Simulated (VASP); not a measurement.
# BePd (Pm-3m) in VASP: a series of runs

Runs on BePd. Level: PBEsol. Tasks: relaxation of cell and atoms, single point.

All numbers are computed with VASP 6.6.1; they aren't measurements. Logs are shortened: lines on timing, memory, paths and dates and some standing lists are left out, and cuts for length are marked.

## (1) The cell of the first run

The structure is cubic, space group Pm-3m (No. 221). Conventional cell: a = 2.798 Å, b = 2.798 Å, c = 2.798 Å, α = 90.00°, β = 90.00°, γ = 90.00°. Within 3.2 Å of Be (site symmetry m-3m) lie 8 Pd at 2.42 Å and 6 Be at 2.80 Å. Within 3.2 Å of Pd (site symmetry m-3m) lie 8 Be at 2.42 Å and 6 Pd at 2.80 Å.

## (2) Relaxation of cell and atoms, PBEsol, target pressure 15 GPa, at which the enthalpy is minimised

INCAR

```
SYSTEM = BePd
PREC = Accurate
ENCUT = 600
EDIFF = 1E-7
ISMEAR = -1
SIGMA = 0.05
LREAL = .FALSE.
LASPH = .TRUE.
NELM = 100
ALGO = Normal
ISIF = 3
LWAVE = .FALSE.
LCHARG = .FALSE.
GGA = PS
IBRION = 2
NSW = 100
EDIFFG = -0.002
PSTRESS = 150.0
```

KPOINTS

```
Automatic mesh
0
G
  16 16 16
  0 0 0
```

POSCAR

```
BePd
1.0
    2.7978715238      0.0000000000      0.0000000000
    0.0000000000      2.7978715238      0.0000000000
    0.0000000000      0.0000000000      2.7978715238
Be Pd
1 1
Direct
    0.0000000000      0.0000000000      0.0000000000
    0.5000000000      0.5000000000      0.5000000000
```

Potentials or basis: VASP PAW PBE potentials, release 64 (Be, Pd).

Run with:

```bash
> cat potpaw_PBE.64/Be/POTCAR potpaw_PBE.64/Pd/POTCAR > POTCAR
> mpirun -np 1 vasp_std > vasp.out
```

OUTCAR:

```text
SYSTEM = BePd
   PREC = Accurate
   ENCUT = 600
   EDIFF = 1E-7
   ISMEAR = -1
   LREAL = .FALSE.
   LASPH = .TRUE.
   NELM = 100
   ISIF = 3
   GGA = PS
   IBRION = 2
   NSW = 100
   EDIFFG = -0.002
   PSTRESS = 150.0

 ion  position               nearest neighbor table
   1  0.000  0.000  0.000-   2 2.42   2 2.42   2 2.42   2 2.42   2 2.42   2 2.42   2 2.42   2 2.42

   2  0.500  0.500  0.500-   1 2.42   1 2.42   1 2.42   1 2.42   1 2.42   1 2.42   1 2.42   1 2.42

  LATTYP: Found a simple cubic cell.
 ALAT       =     2.7978715238

  Lattice vectors:

 A1 = (   2.7978715238,   0.0000000000,   0.0000000000)
 A2 = (   0.0000000000,   2.7978715238,   0.0000000000)
 A3 = (   0.0000000000,   0.0000000000,   2.7978715238)

Analysis of symmetry for initial positions (statically):
=====================================================================
 Subroutine PRICEL returns:
 Original cell was already a primitive cell.

 Routine SETGRP: Setting up the symmetry group for a
 simple cubic supercell.

 Subroutine GETGRP returns: Found 48 space group operations
 (whereof 48 operations were pure point group operations)
 out of a pool of 48 trial point group operations.

The static configuration has the point symmetry O_h .

Analysis of symmetry for dynamics (positions and initial velocities):
=====================================================================
 Subroutine PRICEL returns:
 Original cell was already a primitive cell.

 Routine SETGRP: Setting up the symmetry group for a
 simple cubic supercell.

 Subroutine GETGRP returns: Found 48 space group operations
 (whereof 48 operations were pure point group operations)
 out of a pool of 48 trial point group operations.

The dynamic configuration has the point symmetry O_h .

 Subroutine INISYM returns: Found 48 space group operations
 (whereof 48 operations are pure point group operations),
 and found     1 'primitive' translations

----------------------------------------------------------------------------------------

                                     Primitive cell

  volume of cell :      21.9020

  direct lattice vectors                    reciprocal lattice vectors
     2.797871524  0.000000000  0.000000000     0.357414553  0.000000000  0.000000000
     0.000000000  2.797871524  0.000000000     0.000000000  0.357414553  0.000000000
     0.000000000  0.000000000  2.797871524     0.000000000  0.000000000  0.357414553

  length of vectors
     2.797871524  2.797871524  2.797871524     0.357414553  0.357414553  0.357414553

  position of ions in fractional coordinates (direct lattice)
     0.000000000  0.000000000  0.000000000
     0.500000000  0.500000000  0.500000000

  ion indices of the primitive-cell ions
   primitive index   ion index
                 1           1
                 2           2

----------------------------------------------------------------------------------------

 KPOINTS: Automatic mesh

Automatic generation of k-mesh.
 Grid dimensions read from file:
 generate k-points for:   16   16   16

 Generating k-lattice:

  Cartesian coordinates                     Fractional coordinates (reciprocal lattice)
     0.022338410  0.000000000  0.000000000     0.062500000  0.000000000  0.000000000
     0.000000000  0.022338410  0.000000000     0.000000000  0.062500000  0.000000000
     0.000000000  0.000000000  0.022338410     0.000000000  0.000000000  0.062500000

  Length of vectors
     0.022338410  0.022338410  0.022338410

  Shift w.r.t. Gamma in fractional coordinates (k-lattice)
     0.000000000  0.000000000  0.000000000

 Subroutine IBZKPT returns following result:
 ===========================================

 Found    165 irreducible k-points:

 Following reciprocal coordinates:
            Coordinates               Weight
  0.000000  0.000000  0.000000      1.000000
  0.062500  0.000000  0.000000      6.000000
  0.125000  0.000000  0.000000      6.000000
  0.187500  0.000000  0.000000      6.000000
  0.250000  0.000000  0.000000      6.000000
  0.312500  0.000000  0.000000      6.000000
[... 16 lines left out ...]
  0.437500  0.125000  0.000000     24.000000
  0.500000  0.125000  0.000000     12.000000
 [... further k-points ...]
   k-points           NKPTS =    165   k-points in BZ     NKDIM =    165   number of bands    NBANDS=     10
   number of dos      NEDOS =    301   number of ions     NIONS =      2
   total plane-waves  NPLWV =  13824
   dimension x,y,z NGX =    24 NGY =   24 NGZ =   24
   dimension x,y,z NGXF=    48 NGYF=   48 NGZF=   48
   ions per type =               1   1
   NGX,Y,Z   is equivalent  to a cutoff of  14.26, 14.26, 14.26 a.u.
   NGXF,Y,Z  is equivalent  to a cutoff of  28.52, 28.52, 28.52 a.u.
 SYSTEM =  BePd
   PREC   = accura    normal or accurate (medium, high low for compatibility)
   ISTART =      0    job   : 0-new  1-cont  2-samecut
   ICHARG =      2    charge: 1-file 2-atom 10-const
   ISPIN  =      1    spin polarized calculation?
   LNONCOLLINEAR =      F non collinear calculations
   LSORBIT =      F    spin-orbit coupling
   LASPH  =      T    aspherical Exc in radial PAW
   ENCUT  =  600.0 eV  44.10 Ry    6.64 a.u.   5.59  5.59  5.59*2*pi/ulx,y,z
   NELM   =    100;   NELMIN=  2; NELMDL= -5     # of ELM steps
   EDIFF  = 0.1E-06   stopping-criterion for ELM
   LREAL  =      F    real-space projection
   EDIFFG = -.2E-02   stopping-criterion for IOM
   NSW    =    100    number of steps for IOM
   IBRION =      2    ionic relax: 0-MD 1-quasi-New 2-CG
   NFREE  =      1    steps in history (QN), initial steepest desc. (CG)
   ISIF   =      3    stress and relaxation
   ISYM   =      2    0-nonsym 1-usesym 2-fastsym
   POTIM  = 0.5000    time-step for ionic-motion
   TEBEG  =    0.0;   TEEND  =   0.0 temperature during run
   PSTRESS=  150.0 pullay stress
   NELECT =      12.0000    total number of electrons
   NUPDOWN=      -1.0000    fix difference up-down
   EMIN   =  10.00;   EMAX   =-10.00  energy-range for DOS
   EFERMI =   0.00;   METHOD = LEGACY
   ISMEAR =    -1;   SIGMA  =   0.05  broadening in eV -4-tet -1-fermi 0-gaus
   EFERMI_NEDOS =   21; number of points for ismear=-14 and -15
   IALGO  =     38    algorithm
   IMIX   =      4    mixing-type and parameters
     AMIX     =   0.40;   BMIX     =  1.00
     AMIX_MAG =   1.60;   BMIX_MAG =  1.00
  volume/ion in A,a.u.               =      10.95        73.90
  Fermi-wavevector in a.u.,A,eV,Ry     =   1.339597  2.531471 24.415926  1.794520
  Thomas-Fermi vector in A             =   2.467976
   LORBIT       =      0    0 simple, 1 ext, 2 COOP (PROOUT), +10 PAW based schemes
   GGA     = PS    functional components
   LHFCALC =     F    Hartree Fock is set to
   AEXX    =    0.0000 exact exchange contribution
   IVDW    =     0    specifies the selected vdW correction
   LEPSILON=     F    determine dielectric tensor
   LRPA    =     F    only Hartree local field effects (RPA)
 conjugate gradient relaxation of ions
 non-spin polarized calculation
  energy-cutoff  :      600.00
  volume of cell :       21.90
 maximum number of plane-waves:       743
 NGX is ok and might be reduce to    24
   NGX = 11   NGY = 11   NGZ = 11

--------------------------------------- Ionic step        1  -------------------------------------------

 number of electron      12.0000005 magnetization

 Free energy of the ion-electron system (eV)
  ---------------------------------------------------
  ext. energy  EPLUGINS =         0.00000000
  ---------------------------------------------------
  free energy    TOTEN  =       -11.21333894 eV

  energy without entropy =      -11.20644174  energy(sigma->0) =      -11.20989034

------------------------ aborting loop because EDIFF is reached ----------------------------------------

  FORCE on cell =-STRESS in cart. coord.  units (eV):
  Direction    XX          YY          ZZ          XY          YZ          ZX
  --------------------------------------------------------------------------------------
  -------------------------------------------------------------------------------------
  Total        0.0098021      0.0098021      0.0098021      0.0000000      0.0000000      0.0000000
  in kB        0.7170436      0.7170436      0.7170436      0.0000000      0.0000000      0.0000000
  external PRESSURE =    -149.2829564 kB  Pullay stress =     150.0000000 kB
[... 99 lines left out ...]
  enthalpy is  TOTEN    =        -9.2327295902 eV   P V=        1.9205568046

--------------------------------------- Ionic step        4  -------------------------------------------

 number of electron      11.9999997 magnetization

 Free energy of the ion-electron system (eV)
  ---------------------------------------------------
  ext. energy  EPLUGINS =         0.00000000
  ---------------------------------------------------
  free energy    TOTEN  =       -11.15077282 eV

  energy without entropy =      -11.14475785  energy(sigma->0) =      -11.14776534

 E-fermi :  11.1027     XC(G=0): -12.9424

 val. band max:       11.0878404248   @ k =   0.5000   0.1875   0.0625
 cond. band min:      11.1051831602   @ k =   0.5000   0.1250   0.0000
 fundamental gap:      0.0173427354
 Fermi energy:        11.1027095065

 k-point     1 :       0.0000    0.0000    0.0000
  band No.  band energies     occupation
      1       0.7256      2.00000
      2       4.8179      2.00000
      3       4.8179      2.00000
      4       8.5635      2.00000
      5       8.5635      2.00000
      6       8.5635      2.00000
      7      16.5583      0.00000
      8      16.5583      0.00000
      9      16.5583      0.00000
     10      25.9906      0.00000
[... 287 lines left out ...]
 k-point    24 :       0.5000    0.1250    0.0000
  band No.  band energies     occupation
      1       3.7401      2.00000
      2       5.2917      2.00000
      3       5.5838      2.00000
      4       6.8682      2.00000
      5       7.5084      2.00000
      6       8.5074      2.00000
      7      11.1052      0.97527
      8      20.1368      0.00000
      9      21.6292      0.00000
     10      23.5406      0.00000

 [... further k-points ...]

------------------------ aborting loop because EDIFF is reached ----------------------------------------

  FORCE on cell =-STRESS in cart. coord.  units (eV):
  Direction    XX          YY          ZZ          XY          YZ          ZX
  --------------------------------------------------------------------------------------
  -------------------------------------------------------------------------------------
  Total        1.9187013      1.9187013      1.9187013     -0.0000000     -0.0000000      0.0000000
  in kB      150.0536618    150.0536618    150.0536618     -0.0000000     -0.0000000      0.0000000
  external PRESSURE =       0.0536618 kB  Pullay stress =     150.0000000 kB
[... 17 lines left out ...]
  FREE ENERGIE OF THE ION-ELECTRON SYSTEM (eV)
  ---------------------------------------------------
  free  energy   TOTEN  =       -11.1507728242 eV

  energy  without entropy=      -11.1447578477  energy(sigma->0) =      -11.14776534

  enthalpy is  TOTEN    =        -9.2327576395 eV   P V=        1.9180151848

 reached required accuracy - stopping structural energy minimisation
```

Wall time 31 s (1 thread of Intel Xeon 6975P-C (Granite Rapids), shared host); peak memory 0.19 GiB.

What came out:

* Free energy: -11.1508 eV
* Relaxed volume: 10.24 Å³/atom
* Relaxed cell: a = 2.736 Å, b = 2.736 Å, c = 2.736 Å, α = 90.00°, β = 90.00°, γ = 90.00°
* Space group after relaxing (to 0.1 Å): Pm-3m (No. 221)
* Energy change on relaxing (the run minimises the enthalpy): +31.3 meV/atom
* Ionic steps: 4
* Pressure after relaxing: 15.0 GPa
* Band gap on the k mesh: zero (bands 6 and 7 overlap by 6.44 eV)

Step by step:
```tsv
step	energy change (eV)	largest force (eV/Å)	pressure (GPa)	volume (Å³)
1	0.0000	0.0000	0.07	21.90
2	0.3444	0.0000	41.22	18.82
3	0.0601	0.0000	14.67	20.51
4	0.0626	0.0000	15.01	20.49
```

Final structure:
```xyz
2
Lattice="2.7363 0.0000 0.0000 0.0000 2.7363 0.0000 0.0000 0.0000 2.7363" Properties=species:S:1:pos:R:3 pbc="T T T"
Be    0.0000    0.0000    0.0000
Pd    1.3681    1.3681    1.3681
```

Caveat: the cell is relaxed towards a set pressure, so the run minimises the enthalpy, not the energy; the PAW data sets were made with another functional, which shifts forces and pressure a little.

## (3) Relaxation of cell and atoms, PBEsol

This run uses another cell than the first one, of 11.13 Å³/atom.

INCAR

```
SYSTEM = BePd
PREC = Accurate ; ENCUT = 600
EDIFF = 1E-6 ; ISMEAR = -1
SIGMA = 0.05 ; LREAL = .FALSE.
LASPH = .TRUE. ; NELM = 80
ALGO = Normal ; ISIF = 3
LWAVE = .FALSE. ; LCHARG = .FALSE.
GGA = PS ; IBRION = 2
NSW = 100 ; EDIFFG = -0.002
```

KPOINTS

```
regular mesh
0
G
  16 16 16
  0 0 0
```

POSCAR

```
BePd
1.0
    2.8130000000      0.0000000000      0.0000000000
    0.0000000000      2.8130000000      0.0000000000
    0.0000000000      0.0000000000      2.8130000000
Be Pd
1 1
Direct
    0.0000000000      0.0000000000      0.0000000000
    0.5000000000      0.5000000000      0.5000000000
```

Potentials or basis: VASP PAW PBE potentials, release 64 (Be, Pd).

Run with:

```bash
> cat potpaw_PBE.64/Be/POTCAR potpaw_PBE.64/Pd/POTCAR > POTCAR
> mpirun -np 1 vasp_std > vasp.out
```

Wall time 22 s (1 thread of Intel Xeon 6975P-C (Granite Rapids), shared host); peak memory 0.18 GiB.

The run converged. Its results:

| Quantity | Value |
| --- | --- |
| Free energy | -11.2135 eV |
| Relaxed volume | 10.96 Å³/atom |
| Relaxed cell | a = 2.798 Å, b = 2.798 Å, c = 2.798 Å, α = 90.00°, β = 90.00°, γ = 90.00° |
| Space group after relaxing (to 0.1 Å) | Pm-3m (No. 221) |
| Energy gained by relaxing | 1.6 meV/atom |
| Ionic steps | 3 |
| Pressure after relaxing | 0.0 GPa |
| Band gap on the k mesh | zero (bands 6 and 7 overlap by 6.13 eV) |

The path:
```
step  energy change (eV)  largest force (eV/Å)  pressure (GPa)  volume (Å³)
   1              0.0000                0.0000           -2.91        22.26
   2             -0.0008                0.0000            2.70        21.61
   3             -0.0032                0.0000            0.01        21.91
```

Final structure:
```cif
data_structure
_symmetry_space_group_name_H-M 'P 1'
_symmetry_Int_Tables_number 1
_cell_length_a 2.7982
_cell_length_b 2.7982
_cell_length_c 2.7982
_cell_angle_alpha 90.000
_cell_angle_beta 90.000
_cell_angle_gamma 90.000
_cell_volume 21.91
loop_
_atom_site_label
_atom_site_type_symbol
_atom_site_fract_x
_atom_site_fract_y
_atom_site_fract_z
_atom_site_occupancy
Be1 Be 0.00000 0.00000 0.00000 1
Pd1 Pd 0.50000 0.50000 0.50000 1
```

Levels at points of the mesh, in eV from the Fermi level:
| k point | band 3 | band 4 | band 5 | band 6 | band 7 | band 8 | band 9 | band 10 |
| --- | --- | --- | --- | --- | --- | --- | --- | --- |
| (0.00, 0.00, 0.00) | -5.73 | -2.37 | -2.37 | -2.37 | 5.39 | 5.39 | 5.39 | 14.39 |
| (0.50, 0.00, 0.00) | -4.76 | -3.96 | -3.96 | -2.22 | -0.01 | 10.34 | 10.34 | 11.40 |
| (0.50, 0.50, 0.00) | -3.41 | -3.41 | -1.93 | -1.93 | -1.30 | 5.54 | 6.18 | 8.86 |
| (0.50, 0.50, 0.50) | -6.54 | -1.23 | -1.23 | 4.83 | 5.60 | 5.60 | 5.60 | 6.82 |

Caveat: the PAW data sets were made with another functional, which shifts forces and pressure a little.

## (4) Single point, PBEsol

This run uses another cell than the first one, of 10.24 Å³/atom.

INCAR

```
SYSTEM = BePd
PREC = Accurate
ENCUT = 520
EDIFF = 1E-7
ISMEAR = -1
SIGMA = 0.05
LREAL = .False.
LASPH = .True.
NELM = 80
ALGO = Normal
ISIF = 2
LWAVE = .False.
LCHARG = .False.
GGA = PS
NBANDS = 13
```

KPOINTS

```
Automatic mesh
0
Gamma
  16 16 16
  0 0 0
```

POSCAR

```
BePd
1.0
    2.7356663388      0.0000000000      0.0000000000
    0.0000000000      2.7356663388      0.0000000000
    0.0000000000      0.0000000000      2.7356663388
Be Pd
1 1
Direct
    0.0000000000      0.0000000000      0.0000000000
    0.5000000000      0.5000000000      0.5000000000
```

Run with:

```bash
> cat potpaw_PBE.64/Be/POTCAR potpaw_PBE.64/Pd/POTCAR > POTCAR
> mpirun -np 1 vasp_std > vasp.out
```

It took 15 s on 1 thread of Intel Xeon Platinum 8559C (Emerald Rapids), shared host; peak memory 0.16 GiB.

Results (log left out):

```
Free energy            : -11.1486 eV
Pressure               : 15.2 GPa
Band gap on the k mesh : zero (bands 6 and 7 overlap by 6.44 eV)
```

Levels at points of the mesh, in eV from the Fermi level:
```
           k point  band 2  band 3  band 4  band 5  band 6  band 7  band 8  band 9  band 10  band 11
(0.00, 0.00, 0.00)   -6.29   -6.29   -2.54   -2.54   -2.54    5.46    5.46    5.46    14.89    14.89
(0.50, 0.00, 0.00)   -5.74   -5.04   -4.32   -4.32   -2.38    0.03   10.78   10.78    11.39    15.22
(0.50, 0.50, 0.00)   -5.45   -3.71   -3.71   -2.20   -2.20   -1.36    5.97    6.72     9.04    16.28
(0.50, 0.50, 0.50)   -7.15   -7.15   -1.27   -1.27    5.08    5.75    5.75    5.75     7.19     7.19
```

Caveat: the cell stands under pressure; the PAW data sets were made with another functional, which shifts forces and pressure a little.

(Continued in part 2 of 2.)
